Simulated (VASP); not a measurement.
# MnAs: accuracy against cost in the precision settings and smearing, part 2 of 4

Aim: find what the precision settings and smearing change for MnAs, and what they cost. The atoms are off their equilibrium sites, so that forces can be compared too. The series runs use r2SCAN. The atoms of the start are displaced at random from the sites of a P6_3/mmc cell.

VASP 6.6.1; r2SCAN, spin-polarised from a ferromagnetic start; plane waves and PAW (Mn_pv, As).

Still holding for the runs below: The magnetic state follows from one typed start and may not be the lowest. The k-mesh is coarse for a metal.

So far. Step 3 (Precision settings: PREC = Medium): Against the first of the series the energy moves by +4.43 meV an atom and the pressure by -0.05 GPa, after 17 cycles in 97 s. Step 4 (Precision settings: PREC = Normal): Against the first of the series the energy moves by +6.44 meV an atom and the pressure by -0.20 GPa, after 19 cycles in 1.8 min.

The database entry behind the starting cell differs from later determinations by our own check (0.1 to 0.3 % short, probably kX units), so it need not match the best structure at ambient conditions.

**5. Precision settings: PREC = Single**

INCAR reads:

```
SYSTEM = MnAs
PREC = Single
ENCUT = 400
EDIFF = 1E-06
NELM = 100
ISMEAR = -1
SIGMA = 0.05
LREAL = .FALSE.
ALGO = Normal
METAGGA = R2SCAN
LASPH = .TRUE.
NBANDS = 31
ISPIN = 2
MAGMOM = 4 4 0 0
LMAXMIX = 4
LORBIT = 11
LWAVE = .FALSE.
LCHARG = .FALSE.
KPAR = 4
ISIF = 2
```

POSCAR reads:

```
MnAs
1.0
    3.7100000000      0.0000000000      0.0000000000
   -1.8550000000      3.2129542480      0.0000000000
    0.0000000000      0.0000000000      5.6910000000
Mn As
2 2
Direct
   -0.0158880000     -0.0068890000      0.0043680000
   -0.0017710000      0.0011670000      0.4881950000
    0.3282850000      0.6624690000      0.2497570000
    0.6722340000      0.3383770000      0.7462510000
```

KPOINTS reads:

```
Automatic mesh
0
Gamma
8 8 5
0 0 0
```

The projector-augmented-wave data sets are Mn_pv and As (PBE family, release 64).

The run is started by

```bash
mpirun -np 4 vasp_std
```

The program printed:

```text
[... set-up lines as in an earlier step ...]
 entering main loop
       N       E                     dE             d eps       ncg     rms          rms(c)
DAV:   1     0.283758125785E+03    0.28376E+03   -0.17239E+04 20736   0.110E+03
DAV:   2    -0.506518836095E+02   -0.33441E+03   -0.31780E+03 20634   0.341E+02
DAV:   3    -0.687732299620E+02   -0.18121E+02   -0.17831E+02 23792   0.891E+01
DAV:   4    -0.690424687644E+02   -0.26924E+00   -0.26900E+00 21545   0.109E+01
[...]
DAV:  15    -0.608557629613E+02   -0.27866E-04   -0.29937E-05 22027   0.693E-02    0.116E-02
DAV:  16    -0.608557720372E+02   -0.90759E-05   -0.26249E-06 19493   0.163E-02    0.561E-03
DAV:  17    -0.608557716455E+02    0.39167E-06   -0.72742E-07 11276   0.610E-03
   1 F= -.60855772E+02 E0= -.60850143E+02  d E =-.112572E-01  mag=     7.2157
```

Run time: 2.2 min. Hardware: 4 MPI ranks of Intel Xeon 6975P-C (Granite Rapids), shared host; peak memory 1.5 GiB.

OUTCAR, selected parts (step 5):

```text
  Total        0.6549181      0.8493439      0.5026495     -0.0832714     -0.0091363      0.0129953
  in kB       15.4678719     20.0598251     11.8715874     -1.9667058     -0.2157808      0.3069234
  external PRESSURE =      15.7997615 kB  Pullay stress =       0.0000000 kB

 POSITION                                       TOTAL-FORCE (eV/Angst)
 -----------------------------------------------------------------------------------
      1.80883      3.19082      0.02486         0.393704      0.226382     -0.518105
      3.70126      0.00375      2.77832         0.121872     -0.086611      0.649313
     -0.01094      2.12848      1.42137        -0.201130      0.032535     -0.133526
      1.86630      1.08719      4.24691        -0.314447     -0.172306      0.002318
 -----------------------------------------------------------------------------------
    total drift:                                0.342338      0.049769      0.004783

  FREE ENERGIE OF THE ION-ELECTRON SYSTEM (eV)
  ---------------------------------------------------
  free  energy   TOTEN  =       -60.8557716455 eV

  energy  without entropy=      -60.8445144399  energy(sigma->0) =      -60.85014304

 magnetization (x)
# of ion       s       p       d       tot
------------------------------------------
    1        0.042   0.034   3.653   3.729
    2        0.043   0.035   3.626   3.704
    3        0.017  -0.188   0.010  -0.160
    4        0.020  -0.199   0.008  -0.171
--------------------------------------------------
tot          0.122  -0.318   7.297   7.102

[... 2 parts as in an earlier step ...]

[... 1 further part left out ...]
[key lines of the parts left out:]
E-fermi :   6.9015
```

Against the first of the series the energy moves by -0.74 meV an atom and the pressure by -0.27 GPa, after 17 cycles in 2.2 min.

**6. Precision settings: PREC = Accurate**

INCAR: that of step 5 with these lines changed.

```diff
@@ -1,3 +1,3 @@
 SYSTEM = MnAs
-PREC = Single
+PREC = Accurate
 ENCUT = 400
```

POSCAR is that of step 5.

KPOINTS is that of step 5.

The run is started by

```bash
mpirun -np 4 vasp_std
```

The program printed:

```text
[... set-up lines as in an earlier step ...]
 entering main loop
       N       E                     dE             d eps       ncg     rms          rms(c)
DAV:   1     0.283761507873E+03    0.28376E+03   -0.17239E+04 20736   0.110E+03
DAV:   2    -0.506495084969E+02   -0.33441E+03   -0.31780E+03 20634   0.341E+02
DAV:   3    -0.687710711463E+02   -0.18122E+02   -0.17831E+02 23792   0.891E+01
DAV:   4    -0.690403256488E+02   -0.26925E+00   -0.26902E+00 21545   0.109E+01
[...]
DAV:  15    -0.608289743408E+02   -0.27869E-04   -0.30376E-05 21995   0.698E-02    0.115E-02
DAV:  16    -0.608289824943E+02   -0.81535E-05   -0.26478E-06 19502   0.169E-02    0.560E-03
DAV:  17    -0.608289823748E+02    0.11951E-06   -0.74979E-07 11416   0.625E-03
   1 F= -.60828982E+02 E0= -.60823379E+02  d E =-.112061E-01  mag=     7.2125
```

Elapsed: 2.3 min, on 4 MPI ranks; peak memory 1.7 GiB.

From OUTCAR (step 6):

```text
  Total        0.6683798      0.9079584      0.4906752     -0.0451712     -0.0343965     -0.0450828
  in kB       15.7858088     21.4441818     11.5887787     -1.0668534     -0.8123779     -1.0647674
  external PRESSURE =      16.2729231 kB  Pullay stress =       0.0000000 kB

 POSITION                                       TOTAL-FORCE (eV/Angst)
 -----------------------------------------------------------------------------------
      1.80883      3.19082      0.02486         0.287551      0.130914     -0.606605
      3.70126      0.00375      2.77832         0.066738     -0.013640      0.753440
     -0.01094      2.12848      1.42137        -0.120644      0.044141     -0.132812
      1.86630      1.08719      4.24691        -0.233645     -0.161414     -0.014023
 -----------------------------------------------------------------------------------
    total drift:                                0.002922     -0.000520      0.035426

  FREE ENERGIE OF THE ION-ELECTRON SYSTEM (eV)
  ---------------------------------------------------
  free  energy   TOTEN  =       -60.8289823748 eV

  energy  without entropy=      -60.8177762423  energy(sigma->0) =      -60.82337931

 magnetization (x)
# of ion       s       p       d       tot
------------------------------------------
    1        0.042   0.034   3.653   3.729
    2        0.042   0.035   3.623   3.700
    3        0.017  -0.187   0.010  -0.159
    4        0.020  -0.199   0.008  -0.171
--------------------------------------------------
tot          0.122  -0.317   7.295   7.099

[... 2 parts as in an earlier step ...]

[... 1 further part left out ...]
[key lines of the parts left out:]
E-fermi :   6.8956
```

Against the first of the series the energy moves by +5.95 meV an atom and the pressure by -0.22 GPa, after 17 cycles in 2.3 min.

**7. Precision settings: LREAL = Auto**

INCAR: that of step 6 with these lines changed.

```diff
@@ -7,3 +7,3 @@
 SIGMA = 0.05
-LREAL = .FALSE.
+LREAL = Auto
 ALGO = Normal
```

POSCAR is that of step 6.

KPOINTS is that of step 6.

The run is started by

```bash
mpirun -np 4 vasp_std
```

The program printed:

```text
[banner, memory and clock lines left out]
running    4 mpi-ranks, on    1 nodes
[...]
|                                                                             |
|               ----> ADVICE to this user running VASP <----                  |
|                                                                             |
|     You have a (more or less) 'small supercell' and for smaller cells       |
|     it is recommended to use the reciprocal-space projection scheme!        |
|     The real-space optimization is not efficient for small cells and it     |
|     is also less accurate ...                                               |
|     Therefore, set LREAL=.FALSE. in the INCAR file.                         |
|                                                                             |

 [... a notice as in an earlier step ...]

 LDA part: xc-table for (None), standard interpolation
 POSCAR, INCAR and KPOINTS ok, starting setup
[...]
entering main loop
       N       E                     dE             d eps       ncg     rms          rms(c)
DAV:   1     0.283759910914E+03    0.28376E+03   -0.17239E+04 20736   0.110E+03
DAV:   2    -0.506513885690E+02   -0.33441E+03   -0.31780E+03 20634   0.341E+02
DAV:   3    -0.687725215319E+02   -0.18121E+02   -0.17831E+02 23792   0.891E+01
DAV:   4    -0.690417781742E+02   -0.26926E+00   -0.26902E+00 21545   0.109E+01
[...]
DAV:  15    -0.608305224874E+02   -0.27862E-04   -0.30368E-05 22009   0.697E-02    0.115E-02
DAV:  16    -0.608305306573E+02   -0.81700E-05   -0.26462E-06 19488   0.169E-02    0.560E-03
DAV:  17    -0.608305305351E+02    0.12218E-06   -0.75002E-07 11416   0.625E-03
   1 F= -.60830531E+02 E0= -.60824927E+02  d E =-.112071E-01  mag=     7.2126
```

Elapsed: 3 min, on 4 MPI ranks; peak memory 1.5 GiB; 12 min of CPU time.

OUTCAR, selected parts (step 7):

```text
  Total        0.6594243      0.9007770      0.5016850     -0.0449775     -0.0328531     -0.0452775
  in kB       15.5742988     21.2745715     11.8488088     -1.0622807     -0.7759244     -1.0693642
  external PRESSURE =      16.2325597 kB  Pullay stress =       0.0000000 kB

 POSITION                                       TOTAL-FORCE (eV/Angst)
 -----------------------------------------------------------------------------------
      1.80883      3.19082      0.02486         0.288575      0.133546     -0.605352
      3.70126      0.00375      2.77832         0.066486     -0.009463      0.757795
     -0.01094      2.12848      1.42137        -0.123642      0.037347     -0.133324
      1.86630      1.08719      4.24691        -0.231418     -0.161431     -0.019119
 -----------------------------------------------------------------------------------
    total drift:                               -0.006589     -0.012613      0.021422

  FREE ENERGIE OF THE ION-ELECTRON SYSTEM (eV)
  ---------------------------------------------------
  free  energy   TOTEN  =       -60.8305305351 eV

  energy  without entropy=      -60.8193234330  energy(sigma->0) =      -60.82492698

 magnetization (x)
# of ion       s       p       d       tot
------------------------------------------
    1        0.042   0.034   3.653   3.729
    2        0.042   0.035   3.623   3.700
    3        0.017  -0.187   0.010  -0.159
    4        0.020  -0.199   0.008  -0.171
--------------------------------------------------
tot          0.122  -0.317   7.295   7.100

[... 2 parts as in an earlier step ...]

[... 1 further part left out ...]
[key lines of the parts left out:]
E-fermi :   6.8957
```

Against PREC = Accurate, on which this run builds, the energy moves by -0.39 meV an atom while the pressure stays within 0.01 GPa, after 17 cycles in 3 min.

**8. Precision settings: ADDGRID on**

INCAR: that of step 7 with these lines changed.

```diff
@@ -7,3 +7,3 @@
 SIGMA = 0.05
-LREAL = Auto
+LREAL = .FALSE.
 ALGO = Normal
@@ -20 +20,2 @@
 ISIF = 2
+ADDGRID = .TRUE.
```

POSCAR is that of step 7.

KPOINTS is that of step 7.

The run is started by

```bash
mpirun -np 4 vasp_std
```

The program printed:

```text
[... set-up lines as in an earlier step ...]
 entering main loop
       N       E                     dE             d eps       ncg     rms          rms(c)
DAV:   1     0.283761523969E+03    0.28376E+03   -0.17239E+04 20736   0.110E+03
DAV:   2    -0.506494933183E+02   -0.33441E+03   -0.31780E+03 20634   0.341E+02
DAV:   3    -0.687710556676E+02   -0.18122E+02   -0.17831E+02 23792   0.891E+01
DAV:   4    -0.690403101563E+02   -0.26925E+00   -0.26901E+00 21545   0.109E+01
[...]
DAV:  15    -0.608295661439E+02   -0.27847E-04   -0.30338E-05 22016   0.697E-02    0.115E-02
DAV:  16    -0.608295743034E+02   -0.81595E-05   -0.26469E-06 19516   0.169E-02    0.562E-03
DAV:  17    -0.608295741824E+02    0.12101E-06   -0.74939E-07 11402   0.625E-03
   1 F= -.60829574E+02 E0= -.60823971E+02  d E =-.112067E-01  mag=     7.2125
```

Elapsed: 2.3 min, on 4 MPI ranks; peak memory 1.9 GiB.

OUTCAR, selected parts (step 8):

```text
  Total        0.6686048      0.9075726      0.4904535     -0.0459192     -0.0342975     -0.0451436
  in kB       15.7911228     21.4350708     11.5835431     -1.0845199     -0.8100395     -1.0662015
  external PRESSURE =      16.2699122 kB  Pullay stress =       0.0000000 kB

 POSITION                                       TOTAL-FORCE (eV/Angst)
 -----------------------------------------------------------------------------------
      1.80883      3.19082      0.02486         0.288441      0.130752     -0.606900
      3.70126      0.00375      2.77832         0.066421     -0.013677      0.753046
     -0.01094      2.12848      1.42137        -0.121053      0.044209     -0.132505
      1.86630      1.08719      4.24691        -0.233809     -0.161284     -0.013641
 -----------------------------------------------------------------------------------
    total drift:                                0.004004     -0.001022      0.033802

  FREE ENERGIE OF THE ION-ELECTRON SYSTEM (eV)
  ---------------------------------------------------
  free  energy   TOTEN  =       -60.8295741824 eV

  energy  without entropy=      -60.8183674519  energy(sigma->0) =      -60.82397082

[... 3 parts as in an earlier step ...]

[... 1 further part left out ...]
[key lines of the parts left out:]
E-fermi :   6.8956
```

Against PREC = Accurate, on which this run builds, the energy moves by -0.15 meV an atom while the pressure stays within 0.01 GPa, after 17 cycles in 2.3 min.

**9. Precision settings: LASPH off**

INCAR: that of step 8 with these lines changed.

```diff
@@ -10,3 +10,3 @@
 METAGGA = R2SCAN
-LASPH = .TRUE.
+LASPH = .FALSE.
 NBANDS = 31
@@ -20,2 +20 @@
 ISIF = 2
-ADDGRID = .TRUE.
```

POSCAR is that of step 8.

KPOINTS is that of step 8.

The run is started by

```bash
mpirun -np 4 vasp_std
```

The program printed:

```text
[... set-up lines as in an earlier step ...]
 entering main loop
       N       E                     dE             d eps       ncg     rms          rms(c)
DAV:   1     0.283761507872E+03    0.28376E+03   -0.17239E+04 20736   0.110E+03
DAV:   2    -0.506495084974E+02   -0.33441E+03   -0.31780E+03 20634   0.341E+02
DAV:   3    -0.687710711468E+02   -0.18122E+02   -0.17831E+02 23792   0.891E+01
DAV:   4    -0.690403256492E+02   -0.26925E+00   -0.26902E+00 21545   0.109E+01
[...]
DAV:  15    -0.607786581552E+02   -0.19968E-04   -0.29115E-05 22244   0.625E-02    0.129E-02
DAV:  16    -0.607786614460E+02   -0.32909E-05   -0.23308E-06 19412   0.152E-02    0.628E-03
DAV:  17    -0.607786614234E+02    0.22653E-07   -0.82226E-07 11451   0.613E-03
   1 F= -.60778661E+02 E0= -.60772637E+02  d E =-.120488E-01  mag=     7.2329
```

The job ended after 2.3 min (4 MPI ranks; peak memory 1.7 GiB; 9 min of CPU time).

From OUTCAR (step 9):

```text
  Total        0.8210840      1.0711761      0.6620225     -0.0488041     -0.0359972     -0.0478787
  in kB       19.3923805     25.2990632     15.6356621     -1.1526564     -0.8501822     -1.1307997
  external PRESSURE =      20.1090353 kB  Pullay stress =       0.0000000 kB

 POSITION                                       TOTAL-FORCE (eV/Angst)
 -----------------------------------------------------------------------------------
      1.80883      3.19082      0.02486         0.286914      0.130880     -0.608959
      3.70126      0.00375      2.77832         0.064956     -0.015712      0.756516
     -0.01094      2.12848      1.42137        -0.119323      0.045447     -0.136190
      1.86630      1.08719      4.24691        -0.232546     -0.160615     -0.011366
 -----------------------------------------------------------------------------------
    total drift:                                0.005570     -0.001943      0.035994

  FREE ENERGIE OF THE ION-ELECTRON SYSTEM (eV)
  ---------------------------------------------------
  free  energy   TOTEN  =       -60.7786614234 eV

  energy  without entropy=      -60.7666126002  energy(sigma->0) =      -60.77263701

 magnetization (x)
# of ion       s       p       d       tot
------------------------------------------
    1        0.043   0.034   3.678   3.754
    2        0.042   0.035   3.651   3.728
    3        0.018  -0.198   0.010  -0.171
    4        0.020  -0.210   0.008  -0.181
--------------------------------------------------
tot          0.123  -0.339   7.347   7.130

[... 2 parts as in an earlier step ...]

[... 1 further part left out ...]
[key lines of the parts left out:]
E-fermi :   6.8814
```

Against PREC = Accurate, on which this run builds, the energy moves by +12.69 meV an atom and the pressure by +0.38 GPa, after 17 cycles in 2.3 min.

**10. The precision settings series as a table**

This step: convergence of r2SCAN results with the precision; plane waves and PAW (VASP 6.6.1).

No new run; the numbers come from the runs before.

Differences are taken from the run with PREC = Normal. Results of the series, by row:

```tsv
setting	status	energy less the reference (meV/atom)	pressure (GPa)	largest force difference (meV/Å)	moment (μB)	SCF cycles	wall time (s)
PREC = Low	converged	-6.441	1.847	194.3	7.211	17	95
PREC = Medium	converged	-2.006	1.802	92.27	7.212	17	97
PREC = Normal	converged	0	1.644	0	7.213	19	109
PREC = Single	converged	-7.185	1.58	159.8	7.216	17	131
PREC = Accurate	converged	-0.4937	1.627	71.26	7.213	17	138
LREAL = Auto	converged	-0.8806	1.623	72.52	7.213	17	177
ADDGRID = .TRUE.	converged	-0.6416	1.627	70.97	7.213	17	137
LASPH = .FALSE.	converged	12.19	2.011	68.91	7.233	17	136
```

[end of part 2 of 4]

[Lines on the potential files, build, host, timing and source positions are cut from VASP's logs without a mark.]

[Logs are printed without paths, hosts, clocks, repeated set-up lines and the standing remarks that a program may print on its own settings, such as how far it seeks lower states.]

[Hosts, paths, dates, database ids (printed as entryN), source tags and the programs' standing remarks are cut or masked in the printed files.]

[A measured line is paired with the nearest computed mode of its activity, which favours agreement.]

[In band tables of VASP the shares of atoms and orbitals are scaled to a sum of 1 inside the atoms' spheres.]
